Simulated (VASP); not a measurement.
# TaAgO3: the relaxed cell at several levels, part 2 of 4

How close do the usual functionals, with and without dispersion, come to the cell of TaAgO3? The start is a cell from a database of measured crystal structures.

VASP 6.6.1, plane waves and PAW; the level of theory is named at each step.

So far. Step 2 (Relaxation with LDA): It ends with a largest force of 0.008 eV/Å and a pressure of 0.00 GPa. The volume lies -3.6 % from that of the database's start, which holds the thermal and zero-point expansion of its experiment. LDA is known to overbind.

**3. Relaxation with PBEsol**

This step: PBEsol; plane waves and PAW (Ta_pv, Ag, O) (VASP 6.6.1).

PBEsol restores the gradient expansion of exchange and is tuned for the cells of solids.

File INCAR:

```
SYSTEM = TaAgO3
PREC = Accurate
ENCUT = 560
EDIFF = 1E-06
NELM = 100
ISMEAR = -1
SIGMA = 0.05
LREAL = .FALSE.
ALGO = Normal
GGA = PS
NBANDS = 50
LASPH = .TRUE.
LORBIT = 11
LWAVE = .FALSE.
LCHARG = .FALSE.
KPAR = 8
IBRION = 2
NSW = 60
ISIF = 3
EDIFFG = -0.01
```

File POSCAR:

```
TaAgO3
1.0
    2.7640500000      1.5958250116      4.5719666667
   -2.7640500000      1.5958250116      4.5719666667
    0.0000000000     -3.1916500231      4.5719666667
Ta Ag O
2 2 6
Direct
    0.0000000000      0.0000000000      0.0000000000
    0.5000000000      0.5000000000      0.5000000000
    0.2492000000      0.2492000000      0.2492000000
    0.7492000000      0.7492000000      0.7492000000
    0.8108000000      0.7009000000      0.2413000000
    0.2413000000      0.8108000000      0.7009000000
    0.7009000000      0.2413000000      0.8108000000
    0.7413000000      0.2009000000      0.3108000000
    0.2009000000      0.3108000000      0.7413000000
    0.3108000000      0.7413000000      0.2009000000
```

File KPOINTS:

```
Automatic mesh
0
Gamma
5 5 5
0 0 0
```

PAW data sets: Ta_pv, Ag and O (PBE family, release 64).

On the command line:

```sh
mpirun -np 8 vasp_std
```

What it wrote:

```text
[banner, memory and clock lines left out]
running    8 mpi-ranks, on    1 nodes
 distrk:  each k-point on    1 cores,    8 groups
 distr:  one band on    1 cores,    1 groups

 POSCAR found type information on POSCAR TaAgO
 POSCAR found :  3 types and      10 ions
 [... a notice as in an earlier step ...]

 [... a notice as in an earlier step ...]

 LDA part: xc-table for (Slater+PW92), standard interpolation
 POSCAR, INCAR and KPOINTS ok, starting setup
 FFT: planning ... GRIDC
 FFT: planning ... GRID_SOFT
 FFT: planning ... GRID
 WAVECAR not read
 entering main loop
       N       E                     dE             d eps       ncg     rms          rms(c)
DAV:   1     0.756723369736E+03    0.75672E+03   -0.45317E+04  1900   0.172E+03
DAV:   2    -0.364366096230E+02   -0.79316E+03   -0.75000E+03  2106   0.457E+02
DAV:   3    -0.967999678045E+02   -0.60363E+02   -0.59602E+02  2244   0.126E+02
DAV:   4    -0.978276863492E+02   -0.10277E+01   -0.10243E+01  2128   0.175E+01
DAV:   5    -0.978432286924E+02   -0.15542E-01   -0.15531E-01  2220   0.201E+00    0.490E+01
DAV:   6    -0.834231160273E+02    0.14420E+02   -0.70078E+01  2344   0.464E+01    0.198E+01
DAV:   7    -0.830670583469E+02    0.35606E+00   -0.43993E+00  2128   0.130E+01    0.131E+01
DAV:   8    -0.829440283528E+02    0.12303E+00   -0.10355E+00  2060   0.604E+00    0.270E+00
DAV:   9    -0.829079713098E+02    0.36057E-01   -0.99876E-02  2044   0.203E+00    0.576E-01
DAV:  10    -0.829050701011E+02    0.29012E-02   -0.28268E-02  2104   0.927E-01    0.199E-01
DAV:  11    -0.829049350790E+02    0.13502E-03   -0.14226E-03  2096   0.239E-01    0.735E-02
DAV:  12    -0.829049013681E+02    0.33711E-04   -0.61554E-05  2142   0.402E-02    0.590E-02
DAV:  13    -0.829048688880E+02    0.32480E-04   -0.16552E-04  2112   0.724E-02    0.106E-02
DAV:  14    -0.829048697449E+02   -0.85693E-06   -0.61365E-06  1996   0.144E-02
   1 F= -.82904870E+02 E0= -.82904870E+02  d E =-.829049E+02
 curvature:   0.00 expect dE= 0.000E+00 dE for cont linesearch  0.000E+00
 trial: gam= 0.00000 g(F)=  0.198E+00 g(S)=  0.492E-02 ort = 0.000E+00 (trialstep = 0.100E+01)
 search vector abs. value=  0.203E+00
 bond charge predicted
       N       E                     dE             d eps       ncg     rms          rms(c)
DAV:   1    -0.829254438282E+02   -0.20575E-01   -0.54518E+01  1900   0.391E+01    0.215E+00
DAV:   2    -0.830261300254E+02   -0.10069E+00   -0.15047E+00  2012   0.668E+00    0.132E+00
DAV:   3    -0.830155370201E+02    0.10593E-01   -0.30172E-02  2288   0.985E-01    0.668E-01
DAV:   4    -0.830133223434E+02    0.22147E-02   -0.10536E-02  1980   0.572E-01    0.118E-01
DAV:   5    -0.830133820031E+02   -0.59660E-04   -0.16642E-03  2146   0.204E-01    0.609E-02
DAV:   6    -0.830133689677E+02    0.13035E-04   -0.97940E-05  2182   0.539E-02    0.219E-02
DAV:   7    -0.830133640097E+02    0.49580E-05   -0.82776E-06  2066   0.204E-02    0.110E-02
DAV:   8    -0.830133637677E+02    0.24196E-06   -0.86533E-06  2006   0.152E-02
   2 F= -.83013364E+02 E0= -.83013364E+02  d E =-.108494E+00
[... from here on, the cycles between the ionic steps are left out ...]
   3 F= -.83015197E+02 E0= -.83015197E+02  d E =-.110327E+00
   4 F= -.83009681E+02 E0= -.83009681E+02  d E =0.551617E-02
   5 F= -.83028511E+02 E0= -.83028511E+02  d E =-.133137E-01
   6 F= -.83036818E+02 E0= -.83036818E+02  d E =-.830699E-02
   7 F= -.83052052E+02 E0= -.83052052E+02  d E =-.235417E-01
   8 F= -.83031985E+02 E0= -.83031985E+02  d E =-.347434E-02
   9 F= -.83053687E+02 E0= -.83053687E+02  d E =-.251767E-01
  10 F= -.83058611E+02 E0= -.83058611E+02  d E =-.492328E-02
  11 F= -.83058761E+02 E0= -.83058761E+02  d E =-.507338E-02
  12 F= -.83062482E+02 E0= -.83062482E+02  d E =-.372092E-02
  13 F= -.83062868E+02 E0= -.83062868E+02  d E =-.410725E-02
  14 F= -.83063103E+02 E0= -.83063103E+02  d E =-.235310E-03
  15 F= -.83063225E+02 E0= -.83063225E+02  d E =-.357243E-03
  16 F= -.83063203E+02 E0= -.83063203E+02  d E =0.224123E-04
 trial-energy change:    0.000022  1 .order    0.000015   -0.000176    0.000205
 step:   0.4383(harm=  0.4693)  dis= 0.00021  next Energy=   -83.063263 (dE=-0.374E-04)
 bond charge predicted
       N       E                     dE             d eps       ncg     rms          rms(c)
DAV:   1    -0.830635885343E+02   -0.38586E-03   -0.14023E-02  1916   0.716E-01    0.158E-01
DAV:   2    -0.830633086595E+02    0.27987E-03   -0.10045E-03  2006   0.189E-01    0.704E-02
DAV:   3    -0.830632647675E+02    0.43892E-04   -0.65637E-05  2068   0.560E-02    0.286E-02
DAV:   4    -0.830632591085E+02    0.56590E-05   -0.15491E-05  2150   0.223E-02    0.936E-03
DAV:   5    -0.830632592330E+02   -0.12454E-06   -0.10624E-06  1060   0.819E-03
  17 F= -.83063259E+02 E0= -.83063259E+02  d E =-.341311E-04
 curvature:  -0.35 expect dE=-0.635E-05 dE for cont linesearch -0.254E-07
 trial: gam= 0.01250 g(F)=  0.184E-04 g(S)=  0.119E-07 ort = 0.435E-05 (trialstep = 0.900E+00)
 search vector abs. value=  0.185E-04
 reached required accuracy - stopping structural energy minimisation
```

Run time: 5.3 min. Hardware: 8 MPI ranks of Intel Xeon Platinum 8259CL at 2.50GHz (Skylake/Cascade Lake), shared host; peak memory 3.6 GiB; 42 min of CPU time.

From OUTCAR (step 3):

```text
 Found     19 irreducible k-points:

   NELECT =      80.0000    total number of electrons

 E-fermi :   5.0313

 k-point     1 :       0.0000    0.0000    0.0000
  band No.  band energies     occupation
    ...
     36       3.4279      2.00000
     37       3.4279      2.00000
     38       3.4435      2.00000
     39       3.9781      2.00000
     40       3.9781      2.00000
     41       6.0615      0.00000
     42       6.1148      0.00000
     43       6.1148      0.00000
     44       6.4395      0.00000
     45       8.5680      0.00000
    ...

 k-point     2 :       0.2000   -0.0000    0.0000
  band No.  band energies     occupation
    ...
     36       3.3159      2.00000
     37       3.3181      2.00000
     38       3.7146      2.00000
     39       3.8997      2.00000
     40       4.0174      2.00000
     41       6.4002      0.00000
     42       6.4612      0.00000
     43       6.5519      0.00000
     44       7.2551      0.00000
     45       8.9185      0.00000
    ...

  Total       -0.0009469     -0.0009469      0.0008164     -0.0000000      0.0000000     -0.0000000
  in kB       -0.0126772     -0.0126772      0.0109306     -0.0000000      0.0000000     -0.0000000
  external PRESSURE =      -0.0048079 kB  Pullay stress =       0.0000000 kB

  energy-cutoff  :      560.00
  volume of cell :      119.67
      direct lattice vectors                 reciprocal lattice vectors
     2.738510066  1.581079524  4.606441363     0.182581034  0.105413209  0.072362439
    -2.738510066  1.581079524  4.606441363    -0.182581034  0.105413209  0.072362439
     0.000000000 -3.162159048  4.606441363     0.000000000 -0.210826418  0.072362439

 POSITION                                       TOTAL-FORCE (eV/Angst)
 -----------------------------------------------------------------------------------
      0.00000      0.00000      0.00927         0.000000     -0.000000     -0.002112
      0.00000      0.00000      6.91893         0.000000     -0.000000     -0.002112
      0.00000      0.00000      3.45765         0.000000      0.000000      0.005351
      0.00000      0.00000     10.36731         0.000000      0.000000      0.005351
      0.37800      1.58209      8.06738        -0.000839     -0.007109     -0.001080
     -1.55912     -0.46369      8.06738         0.006576      0.002828     -0.001080
      1.18113     -1.11840      8.06738        -0.005737      0.004281     -0.001080
      1.55738      0.46268      5.76416         0.005737      0.004281     -0.001080
     -0.37800     -1.58007      5.76416         0.000839     -0.007109     -0.001080
     -1.17939      1.11739      5.76416        -0.006576      0.002828     -0.001080
 -----------------------------------------------------------------------------------
    total drift:                                0.000000      0.000000     -0.000191

  FREE ENERGIE OF THE ION-ELECTRON SYSTEM (eV)
  ---------------------------------------------------
  free  energy   TOTEN  =       -83.0632592330 eV

  energy  without entropy=      -83.0632592249  energy(sigma->0) =      -83.06325923

 total charge
# of ion       s       p       d       tot
------------------------------------------
    1        0.349   6.358   2.054   8.760
    2        0.349   6.358   2.054   8.760
    3        0.188   0.163   9.384   9.736
    4        0.188   0.163   9.384   9.736
    5        1.560   3.480   0.000   5.040
    6        1.560   3.480   0.000   5.040
    7        1.560   3.480   0.000   5.040
    8        1.560   3.480   0.000   5.040
    9        1.560   3.480   0.000   5.040
   10        1.560   3.480   0.000   5.040
--------------------------------------------------
tot         10.437  33.921  22.876  67.235

[... 9 parts as in an earlier step ...]

[... 5 further parts left out ...]
```

The PAW data sets were made with PBE, which is usual practice but a small mismatch for other functionals.

Relaxation path:

| step | energy less that of the first step (eV) | largest force (eV/Å) | pressure (GPa) | volume (Å³) |
| --- | --- | --- | --- | --- |
| 1 | 0.0000 | 0.7969 | 0.68 | 121.00 |
| 2 | -0.1085 | 0.1688 | -2.10 | 121.90 |
| 3 | -0.1103 | 0.1105 | -2.44 | 122.05 |
| 4 | -0.1048 | 0.2913 | 3.40 | 118.94 |
| 5 | -0.1236 | 0.1679 | 0.13 | 120.61 |
| 6 | -0.1319 | 0.1444 | 0.21 | 120.44 |
| 7 | -0.1472 | 0.1299 | 0.54 | 119.91 |
| 8 | -0.1271 | 0.3023 | 1.46 | 118.85 |
| 9 | -0.1488 | 0.1517 | 0.70 | 119.69 |
| 10 | -0.1537 | 0.0947 | -0.52 | 120.18 |
| 11 | -0.1539 | 0.0838 | -0.79 | 120.28 |
| 12 | -0.1576 | 0.0162 | -0.27 | 119.88 |
| 13 | -0.1580 | 0.0155 | -0.04 | 119.70 |
| 14 | -0.1582 | 0.0088 | 0.04 | 119.66 |
| 15 | -0.1584 | 0.0071 | 0.13 | 119.60 |
| 16 | -0.1583 | 0.0090 | -0.19 | 119.76 |
| 17 | -0.1584 | 0.0072 | 0.00 | 119.67 |

| conventional cell, symmetrised | before | after | change |
| --- | --- | --- | --- |
| a (Å) | 5.528 | 5.477 | -0.9 % |
| b (Å) | 5.528 | 5.477 | -0.9 % |
| c (Å) | 13.716 | 13.819 | +0.8 % |
| volume (Å³/atom) | 12.10 | 11.97 | -1.1 % |

The atoms that moved most (Å, as changes of fractional coordinates times the final cell):

| atom | dx | dy | dz | length |
| --- | --- | --- | --- | --- |
| O8 | 0.077 | -0.044 | -0.008 | 0.090 |
| O7 | -0.077 | -0.044 | -0.008 | 0.090 |
| O9 | -0.077 | -0.045 | -0.008 | 0.090 |
| O5 | 0.077 | -0.045 | -0.008 | 0.090 |
| O10 | 0.000 | 0.089 | -0.008 | 0.090 |
| O6 | 0.000 | 0.089 | -0.008 | 0.090 |
| Ag4 | 0.000 | 0.000 | 0.014 | 0.014 |
| Ag3 | 0.000 | 0.000 | 0.014 | 0.014 |

The relaxed structure:

```cif
data_structure
_symmetry_space_group_name_H-M 'P 1'
_symmetry_Int_Tables_number 1
_cell_length_a 5.5874
_cell_length_b 5.5874
_cell_length_c 5.5874
_cell_angle_alpha 58.698
_cell_angle_beta 58.698
_cell_angle_gamma 58.698
_cell_volume 119.67
loop_
_atom_site_label
_atom_site_type_symbol
_atom_site_fract_x
_atom_site_fract_y
_atom_site_fract_z
_atom_site_occupancy
Ta1 Ta 0.00067 0.00067 0.00067 1
Ta2 Ta 0.50067 0.50067 0.50067 1
Ag3 Ag 0.25020 0.25020 0.25020 1
Ag4 Ag 0.75020 0.75020 0.75020 1
O5 O 0.81956 0.68153 0.25023 1
O6 O 0.25023 0.81956 0.68153 1
O7 O 0.68153 0.25023 0.81956 1
O8 O 0.75023 0.18153 0.31956 1
O9 O 0.18153 0.31956 0.75023 1
O10 O 0.31956 0.75023 0.18153 1
```

Numbers from this step:

| Quantity | Value |
| --- | --- |
| free energy (TOTEN) | -83.0633 eV |
| Fermi energy | 5.031 eV |
| pressure | -4.81e-4 GPa |
| SCF cycles over all ionic steps | 123 |
| gap on the k-mesh | 1.766 eV |
| least direct gap on the k-mesh | 1.894 eV |

It ends at 11.97 Å³/atom, -1.1 % from the start, with 0.00 GPa left.

**4. Relaxation with r2SCAN**

This step: r2SCAN; plane waves and PAW (Ta_pv, Ag, O) (VASP 6.6.1).

r2SCAN adds the kinetic-energy density, costs more than a GGA and is run with LASPH.

Changes to INCAR since step 3:

```diff
@@ -9,5 +9,5 @@
 ALGO = Normal
-GGA = PS
+METAGGA = R2SCAN
+LASPH = .TRUE.
 NBANDS = 50
-LASPH = .TRUE.
 LORBIT = 11
```

POSCAR is that of step 3.

KPOINTS is that of step 3.

On the command line:

```sh
mpirun -np 8 vasp_std
```

What it wrote:

```text
[banner, memory and clock lines left out]
running    8 mpi-ranks, on    1 nodes
[...]
[... a notice as in an earlier step ...]

 [... a notice as in an earlier step ...]

 LDA part: xc-table for (None), standard interpolation
 POSCAR, INCAR and KPOINTS ok, starting setup
[...]
entering main loop
       N       E                     dE             d eps       ncg     rms          rms(c)
DAV:   1     0.642612352325E+03    0.64261E+03   -0.46385E+04  1900   0.176E+03
DAV:   2    -0.174604648386E+03   -0.81722E+03   -0.77277E+03  2106   0.469E+02
DAV:   3    -0.237137793552E+03   -0.62533E+02   -0.61760E+02  2236   0.130E+02
DAV:   4    -0.238209474779E+03   -0.10717E+01   -0.10681E+01  2144   0.181E+01
[...]
DAV:  13    -0.197909605642E+03    0.26466E-04   -0.11745E-04  2270   0.793E-02    0.998E-03
DAV:  14    -0.197909605153E+03    0.48985E-06   -0.18311E-05  2060   0.217E-02    0.644E-03
DAV:  15    -0.197909604859E+03    0.29383E-06   -0.14828E-06  1162   0.885E-03
[...]
2 F= -.19798540E+03 E0= -.19798540E+03  d E =-.757960E-01
   3 F= -.19799525E+03 E0= -.19799525E+03  d E =-.856458E-01
   4 F= -.19801757E+03 E0= -.19801757E+03  d E =-.223147E-01
   5 F= -.19802619E+03 E0= -.19802619E+03  d E =-.309404E-01
   6 F= -.19802697E+03 E0= -.19802697E+03  d E =-.782039E-03
   7 F= -.19802743E+03 E0= -.19802743E+03  d E =-.123964E-02
   8 F= -.19802753E+03 E0= -.19802753E+03  d E =-.133478E-02
   9 F= -.19802762E+03 E0= -.19802762E+03  d E =-.142830E-02
  10 F= -.19802803E+03 E0= -.19802803E+03  d E =-.410030E-03
  11 F= -.19802839E+03 E0= -.19802839E+03  d E =-.766575E-03
  12 F= -.19802833E+03 E0= -.19802833E+03  d E =-.711787E-03
  13 F= -.19802849E+03 E0= -.19802849E+03  d E =-.868506E-03
  14 F= -.19802892E+03 E0= -.19802892E+03  d E =-.431130E-03
  15 F= -.19802937E+03 E0= -.19802937E+03  d E =-.880204E-03
  16 F= -.19802938E+03 E0= -.19802938E+03  d E =-.889806E-03
  17 F= -.19802950E+03 E0= -.19802950E+03  d E =-.126997E-03
  18 F= -.19802953E+03 E0= -.19802953E+03  d E =-.152747E-03
  19 F= -.19802959E+03 E0= -.19802959E+03  d E =-.573671E-04
 trial-energy change:   -0.000057  1 .order   -0.000061   -0.000117   -0.000005
 step:   0.7506(harm=  0.7506)  dis= 0.00063  next Energy=  -198.029591 (dE=-0.610E-04)
 reached required accuracy - stopping structural energy minimisation
```

It took 21 min on 8 MPI ranks; peak memory 3.6 GiB; 2.3 h of CPU time.

OUTCAR, selected parts (step 4):

```text
  Total       -0.0209406     -0.0209406     -0.0519090      0.0000000     -0.0000000      0.0000000
  in kB       -0.2761566     -0.2761566     -0.6845570      0.0000000     -0.0000000      0.0000000
  external PRESSURE =      -0.4122900 kB  Pullay stress =       0.0000000 kB

 POSITION                                       TOTAL-FORCE (eV/Angst)
 -----------------------------------------------------------------------------------
      0.00000      0.00000      0.00387         0.000000      0.000000      0.004216
      0.00000      0.00000      6.89713         0.000000      0.000000      0.004216
      0.00000      0.00000      3.45360         0.000000     -0.000000     -0.003746
      0.00000      0.00000     10.34686         0.000000     -0.000000     -0.003746
      0.32718      1.59502      8.04863        -0.001493     -0.004454     -0.000157
     -1.54492     -0.51416      8.04863         0.004604      0.000934     -0.000157
      1.21774     -1.08086      8.04863        -0.003111      0.003520     -0.000157
      1.54481      0.51410      5.75088         0.003111      0.003520     -0.000157
     -0.32718     -1.59490      5.75088         0.001493     -0.004454     -0.000157
     -1.21763      1.08080      5.75088        -0.004604      0.000934     -0.000157
 -----------------------------------------------------------------------------------
    total drift:                               -0.000000      0.000000      0.000083

  FREE ENERGIE OF THE ION-ELECTRON SYSTEM (eV)
  ---------------------------------------------------
  free  energy   TOTEN  =      -198.0295877745 eV

  energy  without entropy=     -198.0295877744  energy(sigma->0) =     -198.02958777

[... 2 parts as in an earlier step ...]

[... 2 further parts left out ...]
[key lines of the parts left out:]
E-fermi :   4.8564
```

Step by step:

| step | energy less that of the first step (eV) | largest force (eV/Å) | pressure (GPa) | volume (Å³) |
| --- | --- | --- | --- | --- |
| 1 | 0.0000 | 0.8015 | 2.47 | 121.00 |
| 2 | -0.0758 | 0.1198 | -4.62 | 124.30 |
| 3 | -0.0856 | 0.2655 | -2.96 | 123.41 |
| 4 | -0.1080 | 0.1586 | 1.84 | 120.82 |
| 5 | -0.1166 | 0.0397 | 0.10 | 121.69 |
| 6 | -0.1174 | 0.0358 | -0.04 | 121.75 |
| 7 | -0.1178 | 0.0354 | -0.19 | 121.80 |
| 8 | -0.1179 | 0.0486 | -0.47 | 121.91 |
| 9 | -0.1180 | 0.0415 | -0.36 | 121.86 |
| 10 | -0.1184 | 0.0415 | -0.20 | 121.76 |
| 11 | -0.1188 | 0.0416 | 0.02 | 121.62 |
| 12 | -0.1187 | 0.0412 | 0.47 | 121.34 |
| 13 | -0.1189 | 0.0414 | 0.22 | 121.50 |
| 14 | -0.1193 | 0.0297 | 0.13 | 121.51 |
| 15 | -0.1198 | 0.0124 | -0.11 | 121.56 |
| 16 | -0.1198 | 0.0106 | -0.10 | 121.56 |
| 17 | -0.1199 | 0.0103 | 0.03 | 121.48 |
| 18 | -0.1199 | 0.0105 | 0.10 | 121.43 |
| 19 | -0.1200 | 0.0047 | -0.04 | 121.49 |

| conventional cell, symmetrised | before | after | change |
| --- | --- | --- | --- |
| a (Å) | 5.528 | 5.525 | -0.1 % |
| b (Å) | 5.528 | 5.525 | -0.1 % |
| c (Å) | 13.716 | 13.787 | +0.5 % |
| volume (Å³/atom) | 12.10 | 12.15 | +0.4 % |

The atoms that moved most (Å, as changes of fractional coordinates times the final cell):

| atom | dx | dy | dz | length |
| --- | --- | --- | --- | --- |
| O9 | -0.024 | -0.046 | -0.007 | 0.053 |
| O5 | 0.024 | -0.046 | -0.007 | 0.053 |
| O10 | -0.028 | 0.044 | -0.007 | 0.053 |
| O6 | 0.028 | 0.044 | -0.007 | 0.053 |
| O8 | 0.052 | 0.003 | -0.007 | 0.053 |
| O7 | -0.052 | 0.003 | -0.007 | 0.053 |
| Ag4 | 0.000 | 0.000 | 0.018 | 0.018 |
| Ag3 | 0.000 | 0.000 | 0.018 | 0.018 |

The relaxed structure:

```
Ta Ag O
1.0
     2.76255    1.59496    4.59551
    -2.76255    1.59496    4.59551
     0.00000   -3.18992    4.59551
Ta Ag O
2 2 6
Direct
  0.00028 0.00028 0.00028
  0.50028 0.50028 0.50028
  0.25051 0.25051 0.25051
  0.75051 0.75051 0.75051
  0.80970 0.69126 0.25046
  0.25046 0.80970 0.69126
  0.69126 0.25046 0.80970
  0.75046 0.19126 0.30970
  0.19126 0.30970 0.75046
  0.30970 0.75046 0.19126
```

It ends at 12.15 Å³/atom, +0.4 % from the start, with -0.04 GPa left.

[end of part 2 of 4]

[Lines on the potential files, build, host, timing and source positions are cut from VASP's logs without a mark.]

[Logs are printed without paths, hosts, clocks, repeated set-up lines and the standing remarks that a program may print on its own settings, such as how far it seeks lower states.]

[Hosts, paths, dates, database ids (printed as entryN), source tags and the programs' standing remarks are cut or masked in the printed files.]

[A measured line is paired with the nearest computed mode of its activity, which favours agreement.]

[In band tables of VASP the shares of atoms and orbitals are scaled to a sum of 1 inside the atoms' spheres.]
